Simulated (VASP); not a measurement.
# Si (I4_1/amd) in VASP: further runs, part 2 of 2

VASP 6.6.1. The steps go on from the part before.

### 4 Elastic constants, PBE

Contents of INCAR:

```
PREC = Accurate
ENCUT = 600
EDIFF = 1E-8
ISMEAR = -1
SIGMA = 0.05
LREAL = False
LASPH = True
NELM = 80
ALGO = Normal
ISIF = 3
LWAVE = False
LCHARG = False
GGA = PE
IBRION = 6
NFREE = 2
POTIM = 0.015
NSW = 1
```

Contents of KPOINTS:

```
regular mesh
0
Gamma
  8 8 8
```

Contents of POSCAR:

```
Si
1.0
   -2.3713723045      2.3713723045      1.3292653899
    2.3713723045     -2.3713723045      1.3292653899
    2.3713723045      2.3713723045     -1.3292653899
Si
2
Direct
    0.5000000000      0.5000000000      0.0000000000
    0.2500000000      0.7500000000      0.5000000000
```

Potentials or basis: VASP PAW PBE potentials, release 64 (Si).

The run is started by

```
> cat potpaw_PBE.64/Si/POTCAR > POTCAR
> mpirun -np 1 vasp_std > vasp.out
```

OUTCAR:

```text
PREC = Accurate
   ENCUT = 600
   EDIFF = 1E-8
   ISMEAR = -1
   LREAL = False
   LASPH = True
   NELM = 80
   ISIF = 3
   GGA = PE
   IBRION = 6
   NFREE = 2
   POTIM = 0.015
   NSW = 1

 ion  position               nearest neighbor table
   1  0.500  0.500  0.000-   2 2.46   2 2.46   2 2.46   2 2.46   2 3.10   2 3.10   2 3.10   2 3.10

   2  0.250  0.750  0.500-   1 2.46   1 2.46   1 2.46   1 2.46   1 3.10   1 3.10   1 3.10   1 3.10

  LATTYP: Found a body centered tetragonal cell.
 ALAT       =     4.7427446090
 C/A-ratio  =     0.5605468983

  Lattice vectors:

 A1 = (  -2.3713723045,   2.3713723045,   1.3292653899)
 A2 = (   2.3713723045,  -2.3713723045,   1.3292653899)
 A3 = (   2.3713723045,   2.3713723045,  -1.3292653899)

Analysis of symmetry for initial positions (statically):
=====================================================================
 Subroutine PRICEL returns:
 Original cell was already a primitive cell.

 Routine SETGRP: Setting up the symmetry group for a
 body centered tetragonal supercell.

 Subroutine GETGRP returns: Found 16 space group operations
 (whereof  8 operations were pure point group operations)
 out of a pool of 16 trial point group operations.

The static configuration has the point symmetry D_2d.
[... 637 lines left out ...]
  external PRESSURE =      33.9607894 kB  Pullay stress =       0.0000000 kB
[... 17 lines left out ...]
  FREE ENERGIE OF THE ION-ELECTRON SYSTEM (eV)
  ---------------------------------------------------
  free  energy   TOTEN  =       -10.2549917192 eV

  energy  without entropy=      -10.2459454275  energy(sigma->0) =      -10.25046857

 INTERNAL STRAIN TENSORS FROM STRAINED CELLS
 ============================================

 INTERNAL STRAIN TENSOR FOR ION    1 for displacements in x,y,z  (eV/Angst):
          X           Y           Z          XY          YZ          ZX
  --------------------------------------------------------------------------------
  x     0.00000    -0.00000    -0.00000     0.00000    -0.00000    -0.16468
  y     0.00000     0.00000    -0.00000     0.00000     0.15146     0.00000
  z    -3.48268     3.48259     0.00000     0.00000     0.00000    -0.00000

 INTERNAL STRAIN TENSORS FROM DISPLACED ATOMS
 ============================================

 INTERNAL STRAIN TENSOR FOR ION    1 for displacements in x,y,z  (eV/Angst):
          X           Y           Z          XY          YZ          ZX
  --------------------------------------------------------------------------------
  x     0.00000     0.00000     0.00000     0.00000     0.00000     0.13866
  y     0.00000     0.00000     0.00000     0.00000    -0.13866     0.00000
  z    -3.31567     3.31567     0.00000     0.00000     0.00000     0.00000

 INTERNAL STRAIN TENSOR FOR ION    2 for displacements in x,y,z  (eV/Angst):
          X           Y           Z          XY          YZ          ZX
  --------------------------------------------------------------------------------
  x     0.00000     0.00000     0.00000     0.00000     0.00000    -0.13866
  y     0.00000     0.00000     0.00000     0.00000     0.13866     0.00000
  z     3.31567    -3.31567     0.00000     0.00000     0.00000     0.00000

 Eigenvectors and eigenvalues of the dynamical matrix
 ----------------------------------------------------

   1 f  =    8.933992 THz    56.133928 2PiTHz  298.005901 cm-1    36.948006 meV
             X         Y         Z           dx          dy          dz
      0.000000  0.000000  1.329265     0.707107    0.000000    0.000000
      2.371372 -0.000000  0.664633    -0.707107    0.000000    0.000000
[... 16 lines left out ...]
   5 f  =    0.000000 THz     0.000000 2PiTHz    0.000000 cm-1     0.000000 meV
             X         Y         Z           dx          dy          dz
      0.000000  0.000000  1.329265     0.707107    0.000000    0.000000
      2.371372 -0.000000  0.664633     0.707107    0.000000    0.000000

   6 f/i=    0.000000 THz     0.000000 2PiTHz    0.000002 cm-1     0.000000 meV
             X         Y         Z           dx          dy          dz
      0.000000  0.000000  1.329265     0.000000    0.220039    0.671999
      2.371372 -0.000000  0.664633     0.000000    0.220039    0.671999

--------------------------------------------------------------------------------------------------------

 ELASTIC MODULI CONTR FROM IONIC RELAXATION (kBar)
 Direction    XX          YY          ZZ          XY          YZ          ZX
 --------------------------------------------------------------------------------
 XX       -1886.5824   1886.5824      0.0000      0.0000      0.0000      0.0000
 YY        1886.5824  -1886.5824      0.0000      0.0000      0.0000      0.0000
 ZZ           0.0000      0.0000      0.0000      0.0000      0.0000      0.0000
 XY           0.0000      0.0000      0.0000      0.0000      0.0000      0.0000
 YZ           0.0000      0.0000      0.0000      0.0000     -0.2246      0.0000
 ZX           0.0000      0.0000      0.0000      0.0000      0.0000     -0.2246
 --------------------------------------------------------------------------------

 TOTAL ELASTIC MODULI (kBar)
 Direction    XX          YY          ZZ          XY          YZ          ZX
 --------------------------------------------------------------------------------
 XX         648.3312   2972.2968    297.5017      0.0000      0.0000      0.0000
 YY        2972.2968    648.3312    297.5017      0.0000      0.0000      0.0000
 ZZ         297.5017    297.5017   2330.6423      0.0000      0.0000      0.0000
 XY           0.0000      0.0000      0.0000    570.8079      0.0000      0.0000
 YZ           0.0000      0.0000      0.0000      0.0000   -125.9419      0.0000
 ZX           0.0000      0.0000      0.0000      0.0000      0.0000   -125.9419
 --------------------------------------------------------------------------------
```

Wall time 7.5 min (1 thread of Intel Xeon Platinum 8259CL at 2.50GHz (Skylake/Cascade Lake), shared host); peak memory 0.22 GiB.

Results:

```yaml
Voigt_bulk_modulus: 123 GPa
Highest_phonon_frequency_at_Γ: 298 cm⁻¹
```

Phonon frequencies in cm⁻¹ (negative: imaginary):
```
              q point       frequencies
(0.000, 0.000, 0.000)  0 0 0 78 298 298
```

Elastic tensor in Voigt notation (GPa, in the Cartesian axes of the cell as first typed):
```
 68 300  33   0   0   0
300  68  33   0   0   0
 33  33 237   0   0   0
  0   0   0 -13   0   0
  0   0   0   0 -13   0
  0   0   0   0   0  57
```

Clamped-ion elastic tensor (GPa):
```
257 112  33   0   0   0
112 257  33   0   0   0
 33  33 237   0   0   0
  0   0   0 -13   0   0
  0   0   0   0 -13   0
  0   0   0   0   0  57
```

Pressure term: the pressures along x, y and z are 3.1, 3.1 and 3.9 GPa, from the first "in kB" line of OUTCAR. VASP's IBRION = 6 tables leave the pressure out of the nine constants of the upper-left block (C11, C12, …, C33). This is a convention, and it matters only for a stressed cell: the moduli and the test of stability need the slopes of stress against strain, which include it. So each of those nine had the mean of the pressures along its two axes added, and the others, such as C44, are unchanged. For a stress that isn't hydrostatic this is approximate, and the constants may still be off by about 0.77 GPa. That makes C11 68 GPa in place of 65, and the Voigt bulk modulus 123 GPa in place of 120. The table in the OUTCAR excerpt is as VASP printed it.

Caveat: the cell is under stress, which shifts elastic constants; the elastic tensor has a negative eigenvalue, so either the cell is unstable as it stands or the mesh is too thin.

### 5 Vibrations by perturbation theory, PBEsol

Contents of INCAR:

```
SYSTEM = Si
  PREC = Accurate
  ENCUT = 520
  EDIFF = 1E-8
  ISMEAR = -1
  SIGMA = 0.05
  LREAL = .FALSE.
  LASPH = .TRUE.
  NELM = 60
  ALGO = Normal
  ISIF = 2
  LWAVE = .FALSE.
  LCHARG = .FALSE.
  GGA = PS
  IBRION = 8
  NSW = 1
```

Contents of KPOINTS:

```
regular mesh
0
G
  8 8 8
  0 0 0
```

POSCAR is that of step 4.

Potentials or basis: VASP PAW PBE potentials, release 64 (Si).

The run is started by

```
> cat potpaw_PBE.64/Si/POTCAR > POTCAR
> mpirun -np 1 vasp_std > vasp.out
```

OUTCAR:

```text
SYSTEM = Si
   PREC = Accurate
   ENCUT = 520
   EDIFF = 1E-8
   ISMEAR = -1
   LREAL = .FALSE.
   LASPH = .TRUE.
   NELM = 60
   ISIF = 2
   GGA = PS
   IBRION = 8
   NSW = 1

 ion  position               nearest neighbor table
   1  0.500  0.500  0.000-   2 2.46   2 2.46   2 2.46   2 2.46   2 3.10   2 3.10   2 3.10   2 3.10

   2  0.250  0.750  0.500-   1 2.46   1 2.46   1 2.46   1 2.46   1 3.10   1 3.10   1 3.10   1 3.10

  LATTYP: Found a body centered tetragonal cell.
 ALAT       =     4.7427446090
 C/A-ratio  =     0.5605468983

  Lattice vectors:

 A1 = (  -2.3713723045,   2.3713723045,   1.3292653899)
 A2 = (   2.3713723045,  -2.3713723045,   1.3292653899)
 A3 = (   2.3713723045,   2.3713723045,  -1.3292653899)

Analysis of symmetry for initial positions (statically):
=====================================================================
 Subroutine PRICEL returns:
 Original cell was already a primitive cell.

 Routine SETGRP: Setting up the symmetry group for a
 body centered tetragonal supercell.

 Subroutine GETGRP returns: Found 16 space group operations
 (whereof  8 operations were pure point group operations)
 out of a pool of 16 trial point group operations.

The static configuration has the point symmetry D_2d.
 The point group associated with its full space group is D_4h.

Analysis of symmetry for dynamics (positions and initial velocities):
=====================================================================
 Subroutine PRICEL returns:
 Original cell was already a primitive cell.
[... 454 lines left out ...]
 -----------------------------------------------------------------------------------
    total drift:                                0.000000      0.000000      0.000000

  FREE ENERGIE OF THE ION-ELECTRON SYSTEM (eV)
  ---------------------------------------------------
  free  energy   TOTEN  =       -11.1162971838 eV

  energy  without entropy=      -11.1072340989  energy(sigma->0) =      -11.11176564

[... ionic steps 2 to 3 ...]

--------------------------------------- Ionic step        4  -------------------------------------------

------------------------ aborting loop because EDIFF is reached ----------------------------------------

[... ionic steps 5 to 5 ...]

--------------------------------------- Ionic step        6  -------------------------------------------

 Free energy of the ion-electron system (eV)
  ---------------------------------------------------
  ---------------------------------------------------
  free energy    TOTEN  =        -0.00884993 eV

  energy without entropy =       -0.00884993

------------------------ aborting loop because EDIFF is reached ----------------------------------------

 INTERNAL STRAIN TENSOR  FOR ION    1  DIRECTION 3   (eV/Angst):
 -----------------------------------------------------------------------------
    -3.59354  0.00000  0.00000
     0.00000  3.58263  0.00000
     0.00000  0.00000  0.00651

 INTERNAL STRAIN TENSOR FOR ION    2 for displacements in x,y,z  (eV/Angst):
          X           Y           Z          XY          YZ          ZX
  --------------------------------------------------------------------------------
  x     0.00000     0.00000     0.00000     0.00000     0.00000    -0.14743
  y     0.00000     0.00000     0.00000     0.00000     0.27682     0.00000
  z     3.58808    -3.58808     0.00000     0.00000     0.00000     0.00000

 SECOND DERIVATIVES (NOT SYMMETRIZED)
 ------------------------------------
               1X          1Y          1Z          2X          2Y          2Z
  1X    -4.622116    0.000000    0.000000    4.622116    0.000000    0.000000
  1Y     0.000000   -4.622116    0.000000    0.000000    4.622116    0.000000
  1Z     0.000000    0.000000   -0.294482    0.000000    0.000000    0.294482
  2X     4.622116    0.000000    0.000000   -4.622116    0.000000    0.000000
  2Y     0.000000    4.622116    0.000000    0.000000   -4.622116    0.000000
  2Z     0.000000    0.000000    0.294482    0.000000    0.000000   -0.294482

 Eigenvectors and eigenvalues of the dynamical matrix
 ----------------------------------------------------

   1 f  =    8.969102 THz    56.354529 2PiTHz  299.177032 cm-1    37.093208 meV
             X         Y         Z           dx          dy          dz
      0.000000  0.000000  1.329265     0.000000   -0.707107    0.000000
      2.371372 -0.000000  0.664633     0.000000    0.707107    0.000000
[... 21 lines left out ...]
   6 f  =    0.000000 THz     0.000000 2PiTHz    0.000000 cm-1     0.000000 meV
             X         Y         Z           dx          dy          dz
      0.000000  0.000000  1.329265     0.707107    0.000000    0.000000
      2.371372 -0.000000  0.664633     0.707107    0.000000    0.000000

--------------------------------------------------------------------------------------------------------

 ELASTIC MODULI CONTR FROM IONIC RELAXATION (kBar)
 Direction    XX          YY          ZZ          XY          YZ          ZX
 --------------------------------------------------------------------------------
 XX       -2342.6397   2342.6397      0.0000      0.0000      0.0000      0.0000
 YY        2342.6397  -2342.6397      0.0000      0.0000      0.0000      0.0000
 ZZ           0.0000      0.0000      0.0000      0.0000      0.0000      0.0000
 XY           0.0000      0.0000      0.0000      0.0000      0.0000      0.0000
 YZ           0.0000      0.0000      0.0000      0.0000     -0.8884      0.0000
 ZX           0.0000      0.0000      0.0000      0.0000      0.0000     -0.2520
 --------------------------------------------------------------------------------
```

stdout:

```text
POSCAR found type information on POSCAR Si
 POSCAR found :  1 types and       2 ions
 scaLAPACK will be used
 -----------------------------------------------------------------------------
|                                                                             |
|                                                                             |
|     You enforced a specific xc type in the INCAR file but a different       |
|     I HOPE YOU KNOW WHAT YOU ARE DOING!                                     |
|                                                                             |
 -----------------------------------------------------------------------------

 LDA part: xc-table for (Slater+PW92), standard interpolation
 POSCAR, INCAR and KPOINTS ok, starting setup
 FFT: planning ... GRIDC
 FFT: planning ... GRID_SOFT
 FFT: planning ... GRID
 WAVECAR not read
 entering main loop
 Linear response reoptimize wavefunctions to high precision
 Linear response DOF=           2
 Linear response progress:
 first order change of Fermi-energy   0.14402E-04
 force on displaced ion       1 direction 1 :  -4.622   0.000  -0.000
 Linear response progress:
 first order change of Fermi-energy  -0.71224E-04
 force on displaced ion       1 direction 3 :   0.000  -0.000  -0.294
 Linear response finished
```

It took 91 s on 1 thread of Intel Xeon 6975P-C, shared host; peak memory 0.21 GiB.

Results:

```
Highest phonon frequency at Γ : 299 cm⁻¹
```

Phonon frequencies in cm⁻¹ (negative: imaginary):
```
              q point       frequencies
(0.000, 0.000, 0.000)  0 0 0 76 299 299
```

Caveat: the cell wasn't relaxed at this level first, which shifts response properties; the PAW data sets were made with another functional, which shifts forces and pressure a little.

### 6 Elastic constants, PBEsol

Contents of INCAR:

```
ALGO = Normal
EDIFF = 1E-8
ENCUT = 600
GGA = PS
IBRION = 6
ISIF = 3
ISMEAR = -1
LASPH = T
LCHARG = F
LREAL = F
LWAVE = F
NBANDS = 11
NELM = 100
NFREE = 2
NSW = 1
POTIM = 0.015
PREC = Accurate
SIGMA = 0.05
```

Contents of KPOINTS:

```
k-points
0
Gamma
  8 8 8
```

POSCAR is that of step 5.

Potentials or basis: VASP PAW PBE potentials, release 64 (Si).

The run is started by

```
> cat potpaw_PBE.64/Si/POTCAR > POTCAR
> mpirun -np 1 vasp_std > vasp.out
```

Run time: 9.1 min. Hardware: 1 thread of Intel Xeon 6975P-C, shared host; peak memory 0.24 GiB.

Results (log left out):

```yaml
Voigt_bulk_modulus: 121 GPa
Highest_phonon_frequency_at_Γ: 301 cm⁻¹
```

Phonon frequencies in cm⁻¹ (negative: imaginary):
| q point | frequencies |
| --- | --- |
| (0.000, 0.000, 0.000) | 0 0 0 76 301 301 |

Elastic tensor in Voigt notation (GPa, in the Cartesian axes of the cell as first typed):
```
 47 318  31   0   0   0
318  47  31   0   0   0
 31  31 235   0   0   0
  0   0   0 -14   0   0
  0   0   0   0 -14   0
  0   0   0   0   0  53
```

Clamped-ion elastic tensor (GPa):
```
256 108  31   0   0   0
108 256  31   0   0   0
 31  31 235   0   0   0
  0   0   0 -14   0   0
  0   0   0   0 -14   0
  0   0   0   0   0  53
```

Pressure term: here the cell is under a pressure of 1.1 GPa, so 1.1 GPa was added to the nine constants of the upper-left block (C11, C12, …, C33). That makes C11 47 GPa in place of 46, and the Voigt bulk modulus 121 GPa in place of 120.

Caveat: the cell is under stress, which shifts elastic constants; the elastic tensor has a negative eigenvalue, so either the cell is unstable as it stands or the mesh is too thin; the PAW data sets were made with another functional, which shifts forces and pressure a little.
